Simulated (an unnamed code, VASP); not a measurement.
# Cross-check of Zn14S13 (Zn_S) between VASP and the unnamed code, part 2 of 2

Aim: how closely do two programs agree when they are given the same cell, functional and k mesh? Of the first pair: The structure shown is the start of the unnamed-code relaxation below; VASP solves that cell, so the two are compared at the walk's first step.

VASP 6.6.1 and the unnamed code.

So far. Step 3 (VASP: single point, r2SCAN, start cell, pair 1): The run ends at a pressure of -1.80 GPa, with forces up to 2.4 eV/Å.

## (6) VASP: single point, r2SCAN, relaxed atoms in a fixed cell, pair 2

Level of this step: r2SCAN; plane waves and PAW (Zn, S) (VASP).

The same cell, functional and mesh now go to VASP, with its own data sets.

INCAR reads:

```
SYSTEM = Zn14S13
PREC = Accurate
ENCUT = 440
EDIFF = 1E-06
NELM = 120
ISMEAR = 0
SIGMA = 0.01
LREAL = Auto
ALGO = Normal
METAGGA = R2SCAN
LASPH = .TRUE.
NELECT = 490
NBANDS = 288
LORBIT = 11
LWAVE = .FALSE.
LCHARG = .FALSE.
ISIF = 2
ISYM = 0
GGA_COMPAT = .FALSE.
EFERMI = MIDGAP
LMIXTAU = .TRUE.
NCORE = 2
```

POSCAR reads:

```
Zn14S13
1.0
    0.0000000000      8.0854837800      8.0854837800
    8.0854837800      0.0000000000      8.0854837800
    8.0854837800      8.0854837800      0.0000000000
Zn S
28 26
Direct
    0.0002550000      0.0002300000      0.0000350000
    0.9976650000      0.0017900000      0.3303000000
    0.9977000000      0.0017400000      0.6705900000
    0.9976600000      0.3305000000      0.0015900000
    0.0004250000      0.3332650000      0.3330800000
    0.2490350000      0.5818750000      0.5816700000
    0.9978350000      0.3306750000      0.6700600000
    0.9976850000      0.6707750000      0.0015550000
    0.9978250000      0.6702750000      0.3304750000
    0.9574600000      0.6810650000      0.6808550000
    0.3346100000      0.9994000000      0.9991950000
    0.3379450000      0.0017350000      0.3303550000
    0.3347150000      0.9993550000      0.6673600000
    0.3379350000      0.3305250000      0.0015550000
    0.3374350000      0.3306650000      0.3304750000
    0.3482250000      0.2903000000      0.6808550000
    0.3347050000      0.6675450000      0.9991700000
    0.3482400000      0.6810800000      0.2900200000
    0.3501800000      0.6830200000      0.6828400000
    0.6673000000      0.0001400000      0.9999600000
    0.6673850000      0.0002250000      0.3329100000
    0.6665600000      0.9994000000      0.6672500000
    0.6673900000      0.3330950000      0.0000350000
    0.6689500000      0.3305050000      0.3303000000
    0.6689000000      0.3305400000      0.6705900000
    0.6665600000      0.6674500000      0.9991950000
    0.6688950000      0.6707850000      0.3303550000
    0.6665150000      0.6675550000      0.6673600000
    0.2501500000      0.2504000000      0.2502200000
    0.2490300000      0.2507200000      0.5816750000
    0.2494000000      0.2509800000      0.9191900000
    0.2490250000      0.5818650000      0.2505400000
    0.2490700000      0.5819100000      0.9196500000
    0.2493950000      0.9193850000      0.2507950000
    0.2490750000      0.9198350000      0.5817250000
    0.2506300000      0.9170900000      0.9169050000
    0.5846000000      0.2496650000      0.2494650000
    0.5865550000      0.2509850000      0.5820350000
    0.5849000000      0.2496250000      0.9175600000
    0.5865450000      0.5822350000      0.2507950000
    0.5869950000      0.5819150000      0.5817250000
    0.5842500000      0.5834700000      0.9169050000
    0.5849100000      0.9177500000      0.2494400000
    0.5842550000      0.9170950000      0.5832800000
    0.5842650000      0.9171050000      0.9169100000
    0.9175400000      0.2503800000      0.2501900000
    0.9175550000      0.2503950000      0.5828000000
    0.9168200000      0.2496600000      0.9172400000
    0.9175600000      0.5829900000      0.2502200000
    0.9178800000      0.5818700000      0.5816750000
    0.9181400000      0.5822400000      0.9191900000
    0.9168250000      0.9174400000      0.2494650000
    0.9181450000      0.9193950000      0.5820350000
    0.9167850000      0.9177400000      0.9175600000
```

KPOINTS reads:

```
Points of the shifted mesh
1
Reciprocal
 0.2500000000  0.2500000000  0.2500000000 1
```

The projector-augmented-wave data sets are Zn and S (PBE family, release 64).

Run with:

```console
$ mpirun -np 8 vasp_std
```

The program printed:

```text
[banner, memory and clock lines left out]
running    8 mpi-ranks, on    1 nodes
[...]
[... a notice as in an earlier step ...]

 LDA part: xc-table for (None), standard interpolation
 POSCAR, INCAR and KPOINTS ok, starting setup
[...]
entering main loop
       N       E                     dE             d eps       ncg     rms          rms(c)
DAV:   1     0.429293582722E+04    0.42929E+04   -0.19742E+05   576   0.190E+03
DAV:   2     0.344356297665E+03   -0.39486E+04   -0.38269E+04   576   0.489E+02
DAV:   3    -0.509524367104E+03   -0.85388E+03   -0.81158E+03   616   0.197E+02
DAV:   4    -0.590579611696E+03   -0.81055E+02   -0.80088E+02   640   0.608E+01
DAV:   5    -0.592842253074E+03   -0.22626E+01   -0.22512E+01   632   0.102E+01BRMIX: very serious problems
 the old and the new charge density differ
 old charge density:   492.00000 new  490.00001
    0.379E+01
DAV:   6    -0.547313777162E+03    0.45528E+02   -0.43328E+01   712   0.546E+01    0.324E+01
DAV:   7    -0.501764184265E+03    0.45550E+02   -0.19974E+01   600   0.128E+01    0.140E+01
DAV:   8    -0.517863090542E+03   -0.16099E+02   -0.10899E+01   680   0.170E+01    0.621E+00
DAV:   9    -0.509435224246E+03    0.84279E+01   -0.41598E+00   592   0.655E+00    0.305E+00
[...]
DAV:  20    -0.510220526042E+03    0.18419E-05   -0.52593E-05   672   0.314E-02    0.117E-02
DAV:  21    -0.510220541586E+03   -0.15544E-04   -0.22478E-05   672   0.268E-02    0.147E-02
DAV:  22    -0.510220542115E+03   -0.52869E-06   -0.24131E-06   408   0.496E-03
   1 F= -.51022054E+03 E0= -.51022054E+03  d E =0.000000E+00
```

From OUTCAR (step 6):

```text
  Total       -9.4815563     -9.5013495     -9.5007455     -2.1280111     -2.1586707     -2.1091562
  in kB      -14.3695174    -14.3995146    -14.3985992     -3.2250500     -3.2715153     -3.1964750
  external PRESSURE =     -14.3892104 kB  Pullay stress =       0.0000000 kB

 POSITION                                       TOTAL-FORCE (eV/Angst)
 -----------------------------------------------------------------------------------
      0.00214      0.00234      0.00392         0.001871      0.006350      0.008428
      2.68511     10.73724      8.08108         0.007403      0.000258     -0.007661
      5.43611     13.48893      8.08096        -0.007127     -0.007567     -0.006706
      2.68511      8.07942     10.73882         0.008248     -0.008491     -0.002017
      5.38772      2.69655      2.69805        -0.010305      0.008624      0.006904
      9.40782      6.71665      6.71831         0.003929     -0.003362     -0.002115
      8.09143     13.48574     10.74165         0.006834     -0.010996     -0.007067
      5.43611      8.07934     13.49031        -0.007321     -0.005567     -0.007830
      8.09155     10.73995     13.48740         0.005481     -0.003417     -0.010593
     11.01178     13.24657     13.24827        -0.003193      0.004202      0.006724
     16.15961     10.78446     10.78612         0.004234      0.000829      0.000297
      2.68511      5.40353      2.74648         0.000104      0.001650      0.010958
     13.47620      8.10226     10.78660         0.004336     -0.001523      0.000667
      2.68503      2.74494      5.40482         0.002087      0.012932      0.002942
[...]
-----------------------------------------------------------------------------------
    total drift:                                0.112005     -0.050585     -0.038001

  FREE ENERGIE OF THE ION-ELECTRON SYSTEM (eV)
  ---------------------------------------------------
  free  energy   TOTEN  =      -510.2205421148 eV

  energy  without entropy=     -510.2205421148  energy(sigma->0) =     -510.22054211

[... 1 part as in an earlier step ...]

[... 2 further parts left out ...]
[key lines of the parts left out:]
E-fermi :   3.0151
```

The run ends at a pressure of -1.44 GPa, with forces up to 0.029 eV/Å.

## (7) Differences

Compared:

```tsv
quantity	unnamed code	VASP	difference
gap on the k mesh (eV)	2.507	2.509	-0.002
```

A gap on the mesh is an upper bound, since the band edges may lie between its points. The cell carries a charge of +2 e against a uniform background, so its pressure also hangs on how the neutralising background is counted, and in a defect's cell a gap may be the spacing between its levels.

## (8) Outcome

* r.m.s. force difference (single point, r2SCAN, start cell, pair 1): 2.0 % of the r.m.s. force
* difference in gap on the k mesh (single point, r2SCAN, relaxed atoms in a fixed cell, pair 2): -0.0023 eV

The r.m.s. force difference is 2.0 % of the r.m.s. force (single point, r2SCAN, start cell, pair 1), within the 3 % picked in this series as the mark of a large difference. Such differences can come from data sets, numerical settings and the points named under the comparisons, not from the functional's error against experiment.

[Lines on the potential files, build, host, timing and source positions are cut from VASP's logs without a mark.]

[Logs are printed without paths, hosts, clocks, repeated set-up lines and the standing remarks that a program may print on its own settings, such as how far it seeks lower states.]

[Hosts, paths, dates, database ids (printed as entryN), source tags and the programs' standing remarks are cut or masked in the printed files.]

[VASP runs that did not converge can be left out without a line of their own.]
